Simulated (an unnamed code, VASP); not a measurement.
# P: VASP beside the unnamed code, part 2 of 2

One calculation is typed for both programs; each brings its own data sets. How far apart do they land? The cell is taken from a series of runs on this material, whose earlier steps may have relaxed, scaled, displaced or heated it; both programs get it as it stands.

VASP 6.6.1 and the unnamed code.

So far. Step 2 (VASP: G0W0 gap, HSE06): The k-mesh is coarse for exact exchange; levels may shift by about 0.1 eV on a finer one.

**3. The unnamed code: G0W0 gap, HSE06**

Level of this step: the unnamed code beside VASP: G0W0 on Kohn-Sham DFT, plane waves, HSE06 (unnamed code).

The unnamed code runs on its PAW soft_1 files.

The same cell, functional and mesh now go to the unnamed code, which takes its cutoff from its data sets.

Input file input.yaml:

```yaml
crystal:
  lattice:
    - [4.4396593299, 0.0, 0.0]
    - [0.0, 3.2973472277, 0.0]
    - [0.0, 0.0, 27.4]
  atoms:
    - { symbol: P, position: [0.4175149717, 0.3983795, 0.4612761587] }
    - { symbol: P, position: [0.0824850283, 0.8983795, 0.4612761587] }
    - { symbol: P, position: [0.9175149717, 0.8983795, 0.5387238413] }
    - { symbol: P, position: [0.5824850283, 0.3983795, 0.5387238413] }
  periodic: [true, true, false]
kpoints:
  mp_grid: { grid: [6, 8, 1] }
hamiltonian:
  xc: hse06
  pseudopotentials: { kind: paw, paw: { folder: "./paw" } }
scf:
  occupations: { method: fixed }
gw:
  n_empty_bands: 302
  ecut_chi: 48.0
  qp_bands: [v2, c2]
  qp_kpoints: band_edges
  screening: { model: contour_deformation }
```

Command:

```
$ dft run input.yaml --threads 3 --pin off --max-ram 92160MiB --backend cuda --events-out ev --progress --plain --runs-dir out --devices 1 --max-vram 13GiB
```

Numbers of over 12 decimals in the logs are rounded to 6 here.

The program printed:

```text
GPUs: using 1 of 1 available (devices: 1).
Engine: dft, x86_64-unknown-linux-gnu
Pseudopotentials: kind: paw
Pseudopotential: P, paw, valence charge 5, recommended cutoff 420 eV (normal), <dir>
Functional definition: HSE06
  parameter a = 0.25
  parameter omega = 0.11/bohr
  exchange = pbe_x - a*pbe_x_sr(omega) + a*exact_x_sr(omega)
  correlation = pbe_c
davidson cushion auto → on  (no smearing: the cushion is to keep the highest requested band from converging to the state above it; pin scf.eigensolver.cushion to override)
device memory: the entry about to start is reckoned to put 1.5 GiB on a device that reports 59.8 GiB free (of which the cap on the GPU budget leaves the run 13.0 GiB)
GPU FFT provider: cuFFT
GPU libraries: cuBLAS 13.8.2, cuFFT 12.4.0, cuSOLVER 12.3.4
Crystal: 4 atoms, lattice volume = 401.111 Å³
Basis set: ecut = 420 eV, 7891 PW (Γ)
Bands: 14, of which v1, the nominal top of the filled ones, is band 10 counted from 1 (9 counted from 0)
Symmetry: 8 space group operations
Space group: Pmna (ITA 53), of the structure as read, at distance tolerance 7.4e-5 Å
k-points: 20 of 48
Non-local potential: P, projectors of the file, l = 0: 2, l = 1: 2, l = 2: 1
PAW form: soft (Blöchl's): semilocal exchange-correlation on the pseudo side does not see the compensation charge
PAW frozen core: P, regenerated for the run's functional, and the local potential with it (the file was generated under x = pbe(κ = 0.804, μ = 0.219515), c = pbe(β = 0.066725))
PAW one-centre angular grid: P, 110 points (default); XC on 64 Gauss nodes
Initial density: superposition of atomic densities (neutral atoms: chi_scale 0, normalization atom)
Initial wavefunctions: pseudopotential atomic-orbital guess
GPU buffer pool allocated for 138240 grid points (all kernels)
GPU transforms: local potential and band sums: pruned to the plane-wave sphere, on 30×24×192
Functional: x = pbe(κ = 0.804, μ = 0.219515), c = pbe(β = 0.066725), warm-up for x = pbe(κ = 0.804, μ = 0.219515) + 0.25 (exact − pbe) at short range (hse, ω = 0.207870 Å⁻¹), c = pbe(β = 0.066725); HSE06 as pw.x's `hse` composes it (authors' and Libxc's form: `xc: wpbeh`)
iter 1 solved again at ethr=4.47e-3 eV; its pass at ethr=1.00e-1 eV (dr2=8.93e-1 eV) is discarded
SCF iter   1: F=—  HF=-3022.823304 eV  |F-HF|=—  |Δ(HF+E_count)|=         —  Δρ=1.73e-2  dr2=8.74e-1  ethr=4.47e-3  ⟨swp⟩=4.0  Hψ=1913  notcnv=0
preconditioner: auto → none  [insulator: Δε(μ)=0.887 eV  Ē_g=8.932 eV  n_scr=28 (ndim 8)  ℏωp=8.3 eV  f_vac=0.742]
SCF iter   2: F=—  HF=-3022.649919 eV  |F-HF|=—  |Δ(HF+E_count)|=   1.73e-1  Δρ=8.24e-3  dr2=1.69e-1  ethr=4.37e-3  ⟨swp⟩=2.2  Hψ=647  notcnv=0
iter 3 solved again at ethr=6.52e-5 eV; its pass at ethr=8.46e-4 eV (dr2=1.30e-2 eV) is discarded
SCF iter   3: F=—  HF=-3022.626640 eV  |F-HF|=—  |Δ(HF+E_count)|=   2.33e-2  Δρ=1.06e-3  dr2=1.58e-2  ethr=6.52e-5  ⟨swp⟩=4.1  Hψ=1541  notcnv=0  defer=1
eigensolver tolerance schedule calibrated: the retry pair's looser diagonalisation under-reported the residual by θ = 0.17 (0.16/decade); ethr = c·dr2/N_el runs at the constant in force after the calibration composes with the one it found (an armed cap, an earlier calibration), c = 4.1e-2
SCF iter   4: F=—  HF=-3022.622821 eV  |F-HF|=—  |Δ(HF+E_count)|=   3.82e-3  Δρ=4.10e-4  dr2=2.14e-3  ethr=3.25e-5  ⟨swp⟩=3.9  Hψ=898  notcnv=0
SCF iter   5: F=—  HF=-3022.622283 eV  |F-HF|=—  |Δ(HF+E_count)|=   5.38e-4  Δρ=1.22e-4  dr2=6.47e-5  ethr=4.40e-6  ⟨swp⟩=3.9  Hψ=860  notcnv=0
SCF iter   6: F=-3022.622285 eV  HF=-3022.622285 eV  |F-HF|=1.59e-7  |Δ(HF+E_count)|=   2.84e-6  Δρ=2.20e-5  dr2=1.61e-6  ethr=1.33e-7  ⟨swp⟩=4.3  Hψ=1073  notcnv=0  defer=1
SCF 1 stopped early in 6 iterations: F = -3022.622285 eV  dr2 = 1.61e-6
  greatest PAW one-centre occupation: 0.807 electrons in one spin orbital (limit 2), on the P atom at site 0 (counted from 0), in its partial waves of l = 0
device memory: the entry about to start is reckoned to put 2.1 GiB (of the 2.3 GiB reckoned in all, the device holds 0.2 GiB already) on a device that reports 60.0 GiB free (of which the cap on the GPU budget leaves the run 12.8 GiB)
GPU FFT provider: cuFFT
GPU libraries: cuBLAS 13.8.2, cuFFT 12.4.0, cuSOLVER 12.3.4
Initial density: handed on by an earlier stage of this run
Initial wavefunctions: those handed on with the density
GPU buffer pool allocated for 138240 grid points (all kernels)
GPU transforms: local potential and band sums: pruned to the plane-wave sphere, on 30×24×192
Functional: x = pbe(κ = 0.804, μ = 0.219515) + 0.25 (exact − pbe) at short range (hse, ω = 0.207870 Å⁻¹), c = pbe(β = 0.066725); HSE06 as pw.x's `hse` composes it (authors' and Libxc's form: `xc: wpbeh`)
[...]
GPU buffer pool allocated for 138240 grid points (all kernels)
GPU transforms: local potential and band sums: pruned to the plane-wave sphere, on 30×24×192
[...]
Exchange-term sweep: 14 of 20 (spin, k) points
Exchange-term sweep: 15 of 20 (spin, k) points
Exchange-term sweep: 16 of 20 (spin, k) points
Exchange-term sweep: 17 of 20 (spin, k) points
Exchange-term sweep: 18 of 20 (spin, k) points
Exchange-term sweep: 19 of 20 (spin, k) points
Exchange-term sweep: 20 of 20 (spin, k) points
G₀W₀ screening: q 1/20
[... further progress lines ...]
hybrid SCF converged: 2 outer / 8 inner (+6 warm-up), last move |dexx| = 3.46e-7 eV, tail = 1.74e-7 eV
Stability not checked: this state was not tested for a lower state beside it, because the functional holds exact exchange (a hybrid, or Hartree-Fock), whose exchange loop this test does not read (fock_operator; see scf.lower_state_search)
Free energy (F): -3024.420702 eV
Frozen-core exchange: fock
Harris-Foulkes:  -3024.420702 eV  (|F-HF|=3.07e-8)
Internal energy: -3024.420702 eV  (E = F + TS)
E sigma→0 (E₀):  -3024.420702 eV
Fermi energy:    -5.348571 eV
--- Per-component energies (eV) ---
  E_band       = -243.817659
  E_kinetic    = 273.272294
  E_local      = -13746.872112  (includes V_loc(G=0)·N_el)
  E_nonlocal   = 127.567940
  E_hartree    = 6697.257181
  E_xc         = -235.117613
  E_vxc        = -197.051170  (∫ρ·V_xc dr)
  E_exx        = -32.055799  (= α·E_x^exact, valence–valence)
  E_paw        = -2256.895798  (= ΣΔE_a)
  E_vpaw       = -31.129005  (= ΣTr[D̂ρ^β])
  E_aug_tail   = -0.000001  (compensation charges beyond the density's cutoff)
  E_ewald      = 6148.725814
  E_core_change = -0.302608  (= ΣΔE_core)
  E_smearing   = -0.000000  (= −TS)
  E_closure    = -0.000000  (closes the sum)
  Σ components = -3024.420702   (vs F -3024.420702, Δ=0.00e0)
--- Band table (eV; the first three rows and the last of 20) ---
  k-point 0: bands = [... 6 lower, -9.1396, -7.4014, -7.2756, -5.3486, -3.9522, -3.0718]
  k-point 1: bands = [... 6 lower, -10.0629, -8.1573, -7.3108, -5.4185, -3.7552, -2.0074]
  k-point 2: bands = [... 6 lower, -9.8283, -8.6037, -7.2301, -5.8671, -3.4041, -3.1791]
  k-point 19: bands = [... 6 lower, -10.7140, -10.7140, -6.8083, -6.8083, -2.1621, -2.1621]
  the weakly bound empty levels are not read free of the cell's end (exact_exchange)
  guard bands above this table: 2 of the run's 14 bands. The solve was not asked for them (output.publish_guard_bands: true or output.eigenvalues: true publishes all)
--- G₀W₀: contour deformation, 6 samples at zero and on the imaginary axis and 1 off it, 48 q-points, 302 empty bands' worth ---
  eigenvalues of the whole cell's RPA ε∞ on this k-mesh (on a slab, of 1 + 4πα/V) = 1.1542, 2.6673, 3.2094; static W/v taken at q = 0 is 0.557216
  gw.qp_kpoints: band_edges: 10 of 20 stored k-points solved, in 1 pass; an edge of the gap read off the rows below is read off those points alone
    valence top: of the k-points left out ik 11 came nearest to being solved in a further pass, in band 10 (counted from 1, as in the quasiparticle table): it holds the edge there only if its correction is more favourable than any solved in that band by at least 0.678 eV; those differ by 0.078 eV
    conduction bottom: of the k-points left out ik 4 came nearest to being solved in a further pass, in band 11 (counted from 1, as in the quasiparticle table): it holds the edge there only if its correction is more favourable than any solved in that band by at least 0.590 eV; those differ by 0.140 eV
    ik  band        ε_KS         Σx   Σc(E_QP)       V_xc       Z   E_QP_lin       E_QP  E_QP is
     0     9     -7.2756   -16.9783     1.6230   -15.4480  0.7598    -7.1831    -7.1829  root
     0    10     -5.3486   -15.3329     1.1497   -14.1350  0.7611    -5.3967    -5.3966  root
     0    11     -3.9522    -7.3705    -2.8762   -10.7661  0.7744    -3.4245    -3.4329  root
     0    12     -3.0718    -7.6294    -3.5253   -11.7597  0.7723    -2.4539    -2.4668  root
     1     9     -7.3108   -14.9830     1.8126   -13.0428  0.7388    -7.4391    -7.4385  root
     1    10     -5.4185   -15.6252     1.2243   -14.3653  0.7597    -5.4541    -5.4540  root
     1    11     -3.7552    -7.3280    -2.9480   -10.7982  0.7733    -3.2245    -3.2332  root
     1    12     -2.0074    -8.4323    -3.7027   -12.7595  0.7519    -1.3674    -1.3829  root
     2     9     -7.2301   -15.3913     1.8132   -13.4898  0.7417    -7.3186    -7.3184  root
     2    10     -5.8671   -15.7469     1.3590   -14.3543  0.7551    -5.9008    -5.9008  root
     2    11     -3.4041    -7.9327    -3.2858   -11.7902  0.7701    -2.8216    -2.8325  root
     2    12     -3.1791    -7.2593    -3.1511   -10.9399  0.7692    -2.6403    -2.6497  root
     3     9     -7.5585   -15.4822     1.8123   -13.6120  0.7353    -7.6165    -7.6164  root
     3    10     -6.7334   -15.5799     1.5715   -13.9608  0.7448    -6.7811    -6.7810  root
     3    11     -3.6375    -7.6578    -3.0882   -11.2726  0.7738    -3.1021    -3.1109  root
     3    12     -2.8477    -7.0381    -3.4880   -11.0524  0.7703    -2.3121    -2.3216  root
     5     9     -6.5951   -15.4459     1.5586   -13.8035  0.7495    -6.6792    -6.6789  root
     5    10     -6.2443   -14.9935     1.2918   -13.6352  0.7514    -6.3108    -6.3106  root
     5    11     -3.2098    -7.3391    -2.8945   -10.7346  0.7710    -2.7001    -2.7089  root
     5    12     -2.9254    -7.5098    -3.5826   -11.6953  0.7718    -2.3094    -2.3225  root
     9     9     -7.0746   -15.6415     1.7581   -13.8228  0.7415    -7.1353    -7.1352  root
     9    10     -7.0746   -15.6415     1.7581   -13.8228  0.7415    -7.1353    -7.1352  root
     9    11     -3.3787    -7.4081    -3.3144   -11.2610  0.7728    -2.8307    -2.8403  root
     9    12     -3.3787    -7.4081    -3.3144   -11.2610  0.7728    -2.8307    -2.8403  root
[...]
16     9     -6.3527   -16.0497     1.4934   -14.5545  0.7558    -6.3544    -6.3544  root
    16    10     -6.3527   -16.0497     1.4934   -14.5545  0.7558    -6.3544    -6.3544  root
    16    11     -1.7595    -8.5243    -3.7555   -12.9210  0.7546    -1.1017    -1.1183  root
    16    12     -1.7595    -8.5243    -3.7555   -12.9210  0.7546    -1.1017    -1.1183  root
    19     9     -6.8083   -15.5801     1.7494   -13.7507  0.7433    -6.8886    -6.8883  root
    19    10     -6.8083   -15.5801     1.7494   -13.7507  0.7433    -6.8886    -6.8883  root
    19    11     -2.1621    -7.1625    -3.4710   -11.1862  0.7643    -1.5977    -1.6095  root
    19    12     -2.1621    -7.1625    -3.4710   -11.1862  0.7643    -1.5977    -1.6095  root
```

Run time: 3.4 min. Hardware: 1 × NVIDIA H100 80GB HBM3 (shared by up to 6 runs) with 3 threads of AMD EPYC 7R13 (Zen 3), shared host; peak memory 2.7 GiB.

**4. Differences**

Known differences besides the potentials themselves: exact exchange at q = 0 is treated differently, which shows on coarse meshes; VASP keeps PBE cores, the unnamed code makes them for the functional; fixed occupations in the unnamed code, narrow Gaussian smearing in VASP; the unnamed code cuts the interaction across the vacuum, VASP repeats the sheet without a dipole correction; the cutoff is 420 eV in the unnamed code and 300 eV in VASP; the unnamed code integrates over frequency by contour deformation, VASP on a grid of NOMEGA points; the unnamed code's G0W0 levels solve the quasiparticle equation, VASP's are linearised. Total energies have different zeros and are not compared.

Compared:

| quantity | unnamed code | VASP | difference |
| --- | --- | --- | --- |
| G0W0 gap on the mesh (eV) | 1.96 | 2.08 | -0.12 |
| Kohn-Sham gap under it (eV) | 1.40 | 1.42 | -0.02 |

Where the cell holds vacuum, a pressure given here is an average over it and none of the material.

**5. Summary of results**

```
difference in G0W0 gap on the mesh (G0W0 gap, HSE06) : -0.12 eV
```

**Reading.** The difference in G0W0 gap on the mesh is -0.12 eV (G0W0 gap, HSE06). Such differences can come from data sets, numerical settings and the points named under the comparisons, not from the functional's error against experiment.

[Lines on the potential files, build, host, timing and source positions are cut from VASP's logs without a mark.]

[Logs are printed without paths, hosts, clocks, repeated set-up lines and the standing remarks that a program may print on its own settings, such as how far it seeks lower states.]

[Hosts, paths, dates, database ids (printed as entryN), source tags and the programs' standing remarks are cut or masked in the printed files.]

[VASP runs that did not converge can be left out without a line of their own.]
